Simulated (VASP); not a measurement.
# CsH3O2 (I4_1/amd) in VASP: a series of runs, part 2 of 3

VASP 6.6.1.

### 3 Single point, r2SCAN

This run uses another cell than the first one, of 10.86 Å³/atom.

Contents of POSCAR:

```
CsH3O2
1.0
   -2.1412480400      2.1412480400      7.1076593300
    2.1412480400     -2.1412480400      7.1076593300
    2.1412480400      2.1412480400     -7.1076593300
Cs H O
2 6 4
Direct
    0.7500000000      0.2500000000      0.5000000000
    0.0000000000      0.0000000000      0.0000000000
    0.5000000000      0.5000000000      0.0000000000
    0.2500000000      0.7500000000      0.5000000000
    0.3750000000      0.6250000000      0.7500000000
    0.3750000000      0.1250000000      0.7500000000
    0.8750000000      0.6250000000      0.2500000000
    0.3750000000      0.6250000000      0.2500000000
    0.5850269938      0.5850269938      0.0000000000
    0.3350269938      0.8350269938      0.5000000000
    0.1649730062      0.6649730062      0.5000000000
    0.4149730062      0.4149730062      0.0000000000
```

Contents of INCAR.step1:

```
PREC     = Accurate       # precision mode
ENCUT    = 520            # plane-wave cutoff, eV
ISMEAR   = -1             # smearing method
SIGMA    = 0.02           # smearing width, eV
LREAL    = False          # projectors in reciprocal space
LASPH    = True           # aspherical terms in the spheres
NELM     = 80             # most SCF steps
NBANDS   = 36             # bands
GGA      = PE             # functional
ALGO     = Normal         # electronic algorithm
EDIFF    = 1E-4           # SCF threshold, eV
LWAVE    = True           # write WAVECAR
LCHARG   = False          # write CHGCAR
```

Contents of INCAR.step2:

```
PREC     = Accurate       # precision mode
ENCUT    = 520            # plane-wave cutoff, eV
EDIFF    = 1E-7           # SCF threshold, eV
ISMEAR   = -1             # smearing method
SIGMA    = 0.02           # smearing width, eV
LREAL    = False          # projectors in reciprocal space
LASPH    = True           # aspherical terms in the spheres
NELM     = 80             # most SCF steps
ALGO     = Normal         # electronic algorithm
ISIF     = 2              # what is computed and relaxed
LWAVE    = False          # write WAVECAR
LCHARG   = False          # write CHGCAR
METAGGA  = R2SCAN         # meta-GGA
LMIXTAU  = True         
NBANDS   = 36             # bands
ISTART   = 1
```

Contents of KPOINTS:

```
regular mesh
0
Gamma
  8 8 8
```

Potentials or basis: VASP PAW PBE potentials, release 64 (Cs_sv, H, O).

The run is started by

```sh
cat potpaw_PBE.64/Cs_sv/POTCAR potpaw_PBE.64/H/POTCAR potpaw_PBE.64/O/POTCAR > POTCAR
cp INCAR.step1 INCAR
mpirun -np 1 vasp_std > vasp.out
cp INCAR.step2 INCAR
mpirun -np 1 vasp_std > vasp.out
```

OUTCAR:

```text
PREC = Accurate
   ENCUT = 520
   EDIFF = 1E-7
   ISMEAR = -1
   LREAL = False
   LASPH = True
   NELM = 80
   ISIF = 2
   METAGGA = R2SCAN
   ISTART = 1

 ion  position               nearest neighbor table
   1  0.750  0.250  0.500-
   2  0.000  0.000  0.000-
   3  0.500  0.500  0.000-   9 1.21  12 1.21
   4  0.250  0.750  0.500-  10 1.21  11 1.21
   5  0.375  0.625  0.750-   9 1.21  11 1.21
   6  0.375  0.125  0.750-  10 1.21  12 1.21
   7  0.875  0.625  0.250-   9 1.21  11 1.21
   8  0.375  0.625  0.250-  10 1.21  12 1.21
   9  0.585  0.585  0.000-   3 1.21   7 1.21   5 1.21
  10  0.335  0.835  0.500-   4 1.21   6 1.21   8 1.21
  11  0.165  0.665  0.500-   4 1.21   7 1.21   5 1.21
  12  0.415  0.415  0.000-   3 1.21   6 1.21   8 1.21

  LATTYP: Found a body centered tetragonal cell.
 ALAT       =     4.2824960800
 C/A-ratio  =     3.3194002737

  Lattice vectors:

 A1 = (  -2.1412480400,   2.1412480400,   7.1076593300)
 A2 = (   2.1412480400,  -2.1412480400,   7.1076593300)
 A3 = (   2.1412480400,   2.1412480400,  -7.1076593300)

Analysis of symmetry for initial positions (statically):
=====================================================================
 Subroutine PRICEL returns:
 Original cell was already a primitive cell.

 Routine SETGRP: Setting up the symmetry group for a
 body centered tetragonal supercell.

 Subroutine GETGRP returns: Found 16 space group operations
 (whereof  8 operations were pure point group operations)
 out of a pool of 16 trial point group operations.

The static configuration has the point symmetry D_2d.
 The point group associated with its full space group is D_4h.

Analysis of symmetry for dynamics (positions and initial velocities):
=====================================================================
 Subroutine PRICEL returns:
 Original cell was already a primitive cell.

 Routine SETGRP: Setting up the symmetry group for a
 body centered tetragonal supercell.

 Subroutine GETGRP returns: Found 16 space group operations
 (whereof  8 operations were pure point group operations)
 out of a pool of 16 trial point group operations.

The dynamic configuration has the point symmetry D_2d.
 The point group associated with its full space group is D_4h.

 Subroutine INISYM returns: Found 16 space group operations
 (whereof  8 operations are pure point group operations),
 and found     1 'primitive' translations

----------------------------------------------------------------------------------------

                                     Primitive cell

  volume of cell :     130.3529

  direct lattice vectors                    reciprocal lattice vectors
    -2.141248040  2.141248040  7.107659330     0.000000000  0.233508678  0.070346647
     2.141248040 -2.141248040  7.107659330     0.233508678  0.000000000  0.070346647
     2.141248040  2.141248040 -7.107659330     0.233508678  0.233508678  0.000000000

  length of vectors
     7.725846717  7.725846717  7.725846717     0.243874873  0.243874873  0.330231140

  position of ions in fractional coordinates (direct lattice)
[... 80 lines left out ...]
 [... further k-points ...]
   k-points           NKPTS =     59   k-points in BZ     NKDIM =     59   number of bands    NBANDS=     36
   number of dos      NEDOS =    301   number of ions     NIONS =     12
   total plane-waves  NPLWV = 216000
   dimension x,y,z NGX =    60 NGY =   60 NGZ =   60
   dimension x,y,z NGXF=   120 NGYF=  120 NGZF=  120
   ions per type =               2   6   4
   NGX,Y,Z   is equivalent  to a cutoff of  12.91, 12.91, 12.91 a.u.
   NGXF,Y,Z  is equivalent  to a cutoff of  25.82, 25.82, 25.82 a.u.
 SYSTEM =  unknown system
   PREC   = accura    normal or accurate (medium, high low for compatibility)
   ISTART =      1    job   : 0-new  1-cont  2-samecut
   ICHARG =      0    charge: 1-file 2-atom 10-const
   ISPIN  =      1    spin polarized calculation?
   LNONCOLLINEAR =      F non collinear calculations
   LSORBIT =      F    spin-orbit coupling
   LASPH  =      T    aspherical Exc in radial PAW
   ENCUT  =  520.0 eV  38.22 Ry    6.18 a.u.  14.36 14.36 14.36*2*pi/ulx,y,z
   NELM   =     80;   NELMIN=  2; NELMDL=  0     # of ELM steps
   EDIFF  = 0.1E-06   stopping-criterion for ELM
   LREAL  =      F    real-space projection
   EDIFFG = 0.1E-05   stopping-criterion for IOM
   NSW    =      0    number of steps for IOM
   IBRION =     -1    ionic relax: 0-MD 1-quasi-New 2-CG
   NFREE  =      0    steps in history (QN), initial steepest desc. (CG)
   ISIF   =      2    stress and relaxation
   ISYM   =      2    0-nonsym 1-usesym 2-fastsym
   POTIM  = 0.5000    time-step for ionic-motion
   TEBEG  =    0.0;   TEEND  =   0.0 temperature during run
   PSTRESS=    0.0 pullay stress
   NELECT =      48.0000    total number of electrons
   NUPDOWN=      -1.0000    fix difference up-down
   EMIN   =  10.00;   EMAX   =-10.00  energy-range for DOS
   EFERMI =   0.00;   METHOD = LEGACY
   ISMEAR =    -1;   SIGMA  =   0.02  broadening in eV -4-tet -1-fermi 0-gaus
   EFERMI_NEDOS =   21; number of points for ismear=-14 and -15
   IALGO  =     38    algorithm
   IMIX   =      4    mixing-type and parameters
     AMIX     =   0.40;   BMIX     =  1.00
     AMIX_MAG =   1.60;   BMIX_MAG =  1.00
  volume/ion in A,a.u.               =      10.86        73.31
  Fermi-wavevector in a.u.,A,eV,Ry     =   1.173406  2.217416 18.733620  1.376882
  Thomas-Fermi vector in A             =   2.309820
   LORBIT       =      0    0 simple, 1 ext, 2 COOP (PROOUT), +10 PAW based schemes
   METAGGA = R2SCAN    functional components
   LHFCALC =     F    Hartree Fock is set to
   AEXX    =    0.0000 exact exchange contribution
   IVDW    =     0    specifies the selected vdW correction
   LEPSILON=     F    determine dielectric tensor
   LRPA    =     F    only Hartree local field effects (RPA)
 non-spin polarized calculation
  energy-cutoff  :      520.00
  volume of cell :      130.35
 maximum number of plane-waves:      3544
 NGX is ok and might be reduce to    60
   NGX = 29   NGY = 29   NGZ = 29

 number of electron      47.9999992 magnetization

 Free energy of the ion-electron system (eV)
  ---------------------------------------------------
  ext. energy  EPLUGINS =         0.00000000
  ---------------------------------------------------
  free energy    TOTEN  =      -109.22202237 eV

  energy without entropy =     -109.22202237  energy(sigma->0) =     -109.22202237

 E-fermi :   0.9992     XC(G=0):  -9.9324

 val. band max:        0.5550575594   @ k =  -0.3750   0.3750   0.0000
 cond. band min:       5.8919966170   @ k =   0.5000   0.5000   0.5000
 fundamental gap:      5.3369390576
 Fermi energy:         0.9992090515

 k-point     1 :       0.0000    0.0000    0.0000
  band No.  band energies     occupation
      1     -20.3342      2.00000
      2     -19.8099      2.00000
      3     -18.8784      2.00000
      4     -18.4607      2.00000
      5     -17.3539      2.00000
      6     -15.9057      2.00000
[... 925 lines left out ...]
     35      12.3257      0.00000
     36      12.3794      0.00000

 [... further k-points ...]

------------------------ aborting loop because EDIFF is reached ----------------------------------------

  FORCE on cell =-STRESS in cart. coord.  units (eV):
  Direction    XX          YY          ZZ          XY          YZ          ZX
  --------------------------------------------------------------------------------------
  -------------------------------------------------------------------------------------
  Total        1.2866928      1.2866928      1.9161545      0.0000000      0.0000000      0.0000000
  in kB       15.8148435     15.8148435     23.5516076      0.0000000      0.0000000      0.0000000
  external PRESSURE =      18.3937649 kB  Pullay stress =       0.0000000 kB

 VOLUME and BASIS-vectors are now :
 -----------------------------------------------------------------------------
  energy-cutoff  :      520.00
  volume of cell :      130.35
      direct lattice vectors                 reciprocal lattice vectors
    -2.141248040  2.141248040  7.107659330     0.000000000  0.233508678  0.070346647
     2.141248040 -2.141248040  7.107659330     0.233508678  0.000000000  0.070346647
     2.141248040  2.141248040 -7.107659330     0.233508678  0.233508678  0.000000000

 POSITION                                       TOTAL-FORCE (eV/Angst)
 -----------------------------------------------------------------------------------
      0.00000      2.14125      3.55383        -0.000000     -0.000000      0.000000
      0.00000      0.00000      0.00000        -0.000000     -0.000000      0.000000
      0.00000      0.00000      7.10766        -0.000000     -0.000000      0.000000
      2.14125      0.00000      3.55383        -0.000000     -0.000000     -0.000000
      2.14125      1.07062      1.77691        -0.000000     -0.000000      0.000000
      1.07062      2.14125     -1.77691        -0.000000     -0.000000     -0.000000
      0.00000      1.07062      8.88457        -0.000000     -0.000000      0.000000
      1.07062     -0.00000      5.33074        -0.000000     -0.000000      0.000000
      0.00000      0.00000      8.31635         0.000000      0.000000      0.009982
      2.14125      0.00000      4.76252         0.000000      0.000000      0.009982
      2.14125      0.00000      2.34514         0.000000      0.000000     -0.009982
      0.00000      0.00000      5.89897        -0.000000     -0.000000     -0.009982
 -----------------------------------------------------------------------------------
    total drift:                               -0.000000     -0.000000      0.000000

  FREE ENERGIE OF THE ION-ELECTRON SYSTEM (eV)
  ---------------------------------------------------
  free  energy   TOTEN  =      -109.2220223748 eV

  energy  without entropy=     -109.2220223748  energy(sigma->0) =     -109.22202237
```

Run time: 18 min. Hardware: 1 thread of Intel Xeon 6975P-C (Granite Rapids), shared host; peak memory 0.67 GiB.

What came out:

* Free energy: -109.2220 eV
* Pressure: 1.8 GPa
* Largest force: 0.010 eV/Å
* Band gap on the k mesh: 5.34 eV (least direct gap 5.43 eV)

Forces on the atoms (eV/Å):
```
Cs   0.000  0.000  0.000
Cs   0.000  0.000  0.000
H    0.000  0.000  0.000
H    0.000  0.000  0.000
H    0.000  0.000  0.000
H    0.000  0.000  0.000
H    0.000  0.000  0.000
H    0.000  0.000  0.000
O    0.000  0.000  0.010
O    0.000  0.000  0.010
O    0.000  0.000 -0.010
O    0.000  0.000 -0.010
```

Caveat: the PAW data sets were made with another functional, which shifts forces and pressure a little; spin-orbit coupling is left out, which moves the levels of the heavy elements. A k mesh can miss the band edges.

[end of part 2 of 3]
